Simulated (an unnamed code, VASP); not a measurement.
# Ga28P27 (start site: Ga_i (4-fold void)): VASP beside the unnamed code, part 2 of 2

One calculation is typed for both programs; each brings its own data sets. How far apart do they land? Of the first pair: The structure shown is the start of the unnamed-code relaxation below; VASP solves that cell, so the two are compared at the walk's first step.

VASP 6.6.1 and the unnamed code.

So far. Step 3 (VASP: single point, r2SCAN, start cell, pair 1): The run ends at a pressure of 0.48 GPa, with forces up to 3.0 eV/Å.

## Step 6: VASP: single point, r2SCAN, relaxed atoms in a fixed cell, pair 2

Level of this step: r2SCAN; plane waves and PAW (Ga_d, P) (VASP).

The same cell, functional and mesh now go to VASP, with its own data sets.

Contents of INCAR:

```
SYSTEM = Ga28P27
PREC = Accurate
ENCUT = 440
EDIFF = 1E-06
NELM = 120
ISMEAR = 0
SIGMA = 0.01
LREAL = Auto
ALGO = Normal
METAGGA = R2SCAN
LASPH = .TRUE.
NELECT = 498
NBANDS = 288
LORBIT = 11
LWAVE = .FALSE.
LCHARG = .FALSE.
ISIF = 2
ISYM = 0
GGA_COMPAT = .FALSE.
EFERMI = MIDGAP
LMIXTAU = .TRUE.
```

Contents of POSCAR:

```
Ga28P27
1.0
    0.0000000000      8.1774375000      8.1774375000
    8.1774375000      0.0000000000      8.1774375000
    8.1774375000      8.1774375000      0.0000000000
Ga P
28 27
Direct
    0.0004700000      0.0009400000      0.0010000000
    0.0005000000      0.0009200000      0.3311900000
    0.0181900000      0.9939800000      0.6607100000
    0.9996500000      0.3336000000      0.0002000000
    0.0004400000      0.3344300000      0.3311600000
    0.0004200000      0.3344500000      0.6675200000
    0.0004400000      0.6646200000      0.0009900000
    0.0000500000      0.6667700000      0.3333300000
    0.0005200000      0.6646000000      0.6675200000
    0.3306400000      0.0009200000      0.0010800000
    0.3310400000      0.0022000000      0.3316200000
    0.3309600000      0.0022100000      0.6687500000
    0.3306400000      0.3344500000      0.0009700000
    0.3327700000      0.3340500000      0.3333300000
    0.3306300000      0.3344800000      0.6675300000
    0.3327800000      0.6667700000      0.0006200000
    0.3327700000      0.6667600000      0.3333500000
    0.3310200000      0.6651000000      0.6687500000
    0.6601200000      0.9939700000      0.0188100000
    0.6682100000      0.0022100000      0.3315200000
    0.6600700000      0.9939700000      0.6606600000
    0.6669800000      0.3344500000      0.0009700000
    0.6669600000      0.3344800000      0.3311800000
    0.6600100000      0.3524400000      0.6605800000
    0.6669600000      0.6646000000      0.0010900000
    0.6682000000      0.6650900000      0.3315700000
    0.6682000000      0.6650100000      0.6687600000
    0.7495000000      0.0838400000      0.7501700000
    0.2496000000      0.2506600000      0.2501400000
    0.2496300000      0.2506700000      0.5831100000
    0.2493300000      0.2503500000      0.9169400000
    0.2495900000      0.5835900000      0.2501600000
    0.2496300000      0.5836000000      0.5831200000
    0.2496000000      0.5836100000      0.9172000000
    0.2496200000      0.9165400000      0.2501900000
    0.2604000000      0.9133500000      0.5798800000
    0.2496600000      0.9165500000      0.9172000000
    0.5825500000      0.2506700000      0.2501900000
    0.5806400000      0.2525100000      0.5811900000
    0.5805900000      0.2526200000      0.9191700000
    0.5825500000      0.5836000000      0.2502000000
    0.5792800000      0.5945800000      0.5798200000
    0.5825600000      0.5836500000      0.9172200000
    0.5792900000      0.9133300000      0.2610300000
    0.5792700000      0.9133100000      0.5798300000
    0.5806300000      0.9145900000      0.9190700000
    0.9163800000      0.2503500000      0.2498700000
    0.9186100000      0.2526200000      0.5811100000
    0.9164100000      0.2503800000      0.9169400000
    0.9166600000      0.5835900000      0.2501600000
    0.9166500000      0.5836500000      0.5831100000
    0.9163900000      0.5832800000      0.9169400000
    0.9166600000      0.9165500000      0.2501900000
    0.9185000000      0.9146000000      0.5811900000
    0.9186300000      0.9145400000      0.9192200000
```

Contents of KPOINTS:

```
Points of the shifted mesh
8
Reciprocal
 0.2500000000  0.2500000000  0.2500000000 1
 0.2500000000  0.2500000000  0.7500000000 1
 0.2500000000  0.7500000000  0.2500000000 1
 0.2500000000  0.7500000000  0.7500000000 1
 0.7500000000  0.2500000000  0.2500000000 1
 0.7500000000  0.2500000000  0.7500000000 1
 0.7500000000  0.7500000000  0.2500000000 1
 0.7500000000  0.7500000000  0.7500000000 1
```

Potentials, in the order of the species: Ga_d and P (PBE family, release 64).

The run is started by

```
> export OMP_NUM_THREADS=4
> mpirun -np 1 vasp_std
```

The log of the run:

```text
[banner, memory and clock lines left out]
running    1 mpi-ranks, on    1 nodes
[...]
Offloading initialized ...    1 GPUs detected
[...]
[... a notice as in an earlier step ...]

 LDA part: xc-table for (None), standard interpolation
 POSCAR, INCAR and KPOINTS ok, starting setup
[...]
entering main loop
       N       E                     dE             d eps       ncg     rms          rms(c)
DAV:   1     0.621777624087E+04    0.62178E+04   -0.18245E+05  4672   0.244E+03
DAV:   2     0.975645493322E+03   -0.52421E+04   -0.51008E+04  4632   0.708E+02
DAV:   3    -0.473213276487E+03   -0.14489E+04   -0.13542E+04  5592   0.241E+02
DAV:   4    -0.643785986891E+03   -0.17057E+03   -0.16740E+03  5608   0.786E+01
DAV:   5    -0.654716850647E+03   -0.10931E+02   -0.10871E+02  6824   0.214E+01BRMIX: very serious problems
 the old and the new charge density differ
 old charge density:   499.00000 new  498.00000
    0.261E+01
DAV:   6    -0.592902494511E+03    0.61814E+02   -0.20211E+01  6160   0.231E+01    0.164E+01
DAV:   7    -0.593022123208E+03   -0.11963E+00   -0.13164E+01  5344   0.850E+00    0.593E+00
DAV:   8    -0.593069757014E+03   -0.47634E-01   -0.87488E-01  5800   0.517E+00    0.296E+00
DAV:   9    -0.593012033005E+03    0.57724E-01   -0.44358E-01  5248   0.275E+00    0.794E-01
[...]
DAV:  16    -0.593015082715E+03   -0.93302E-05   -0.64635E-05  5600   0.614E-02    0.597E-03
DAV:  17    -0.593015086265E+03   -0.35494E-05   -0.24630E-05  5280   0.173E-02    0.733E-03
DAV:  18    -0.593015085927E+03    0.33754E-06   -0.33823E-06  3704   0.699E-03
   1 F= -.59301509E+03 E0= -.59301509E+03  d E =0.000000E+00
```

Hardware: 1 × NVIDIA H100 80GB HBM3 (shared with other runs) with 1 MPI rank × 4 threads of AMD EPYC 7R13 (Zen 3), shared host.

OUTCAR, selected parts (step 6):

```text
  Total       -1.0817173     -1.0284577     -1.0755898     -0.6610703     -0.6699222     -0.4974175
  in kB       -1.5846839     -1.5066602     -1.5757073     -0.9684484     -0.9814163     -0.7287020
  external PRESSURE =      -1.5556838 kB  Pullay stress =       0.0000000 kB

 POSITION                                       TOTAL-FORCE (eV/Angst)
 -----------------------------------------------------------------------------------
      0.01586      0.01202      0.01153        -0.005039     -0.009650     -0.003817
      2.71581      2.71237      0.01161         0.000277     -0.004941     -0.002406
     13.53112      5.55166      8.27696         0.004088      0.016644      0.003047
      2.72963      8.17621     10.90257        -0.005785     -0.002034     -0.003638
      5.44282      2.71164      2.73838         0.001547     -0.007033      0.000870
      8.19355      5.46204      2.73838        -0.000671      0.004128     -0.000769
      5.44298      0.01169      5.43849        -0.004927     -0.010811     -0.007529
      8.17826      2.72619      5.45288         0.003507     -0.009183      0.004382
     10.89333      5.46286      5.43898        -0.003144      0.003289     -0.010937
      0.01635      2.71262      2.71131        -0.004629     -0.007132      0.001459
      2.72979      5.41886      2.72505        -0.002893      0.009905     -0.002573
      5.48673      8.17507      2.72448        -0.012793      0.000871     -0.002174
      2.74288      2.71172      5.43873         0.001308     -0.005821      0.000001
      5.45746      5.44699      5.45288         0.006463      0.001481      0.004059
[...]
-----------------------------------------------------------------------------------
    total drift:                               -0.069490      0.060812     -0.063412

  FREE ENERGIE OF THE ION-ELECTRON SYSTEM (eV)
  ---------------------------------------------------
  free  energy   TOTEN  =      -593.0150859271 eV

  energy  without entropy=     -593.0150859271  energy(sigma->0) =     -593.01508593

[... 2 parts as in an earlier step ...]
```

The run ends at a pressure of -0.16 GPa, with forces up to 0.036 eV/Å.

## Step 7: Comparison

The two programs side by side:

```tsv
quantity	unnamed code	VASP	difference
gap on the k mesh (eV)	1.462	1.463	-0.001
```

A gap on the mesh is an upper bound, since the band edges may lie between its points. The cell carries a charge of +1 e against a uniform background, so its pressure also hangs on how the neutralising background is counted, and in a defect's cell a gap may be the spacing between its levels.

## Step 8: Summary of results

```
r.m.s. force difference (single point, r2SCAN, start cell, pair 1)                            : 1.1 % of the r.m.s. force
difference in gap on the k mesh (single point, r2SCAN, relaxed atoms in a fixed cell, pair 2) : -9.5e-4 eV
```

**Reading.** The r.m.s. force difference is 1.1 % of the r.m.s. force (single point, r2SCAN, start cell, pair 1), within the 3 % picked in this series as the mark of a large difference. How closely two codes agree says nothing of how well the functional describes the real material.

[Lines on the potential files, build, host, timing and source positions are cut from VASP's logs without a mark.]

[Logs are printed without paths, hosts, clocks, repeated set-up lines and the standing remarks that a program may print on its own settings, such as how far it seeks lower states.]

[Hosts, paths, dates, database ids (printed as entryN), source tags and the programs' standing remarks are cut or masked in the printed files.]

[VASP runs that did not converge can be left out without a line of their own.]
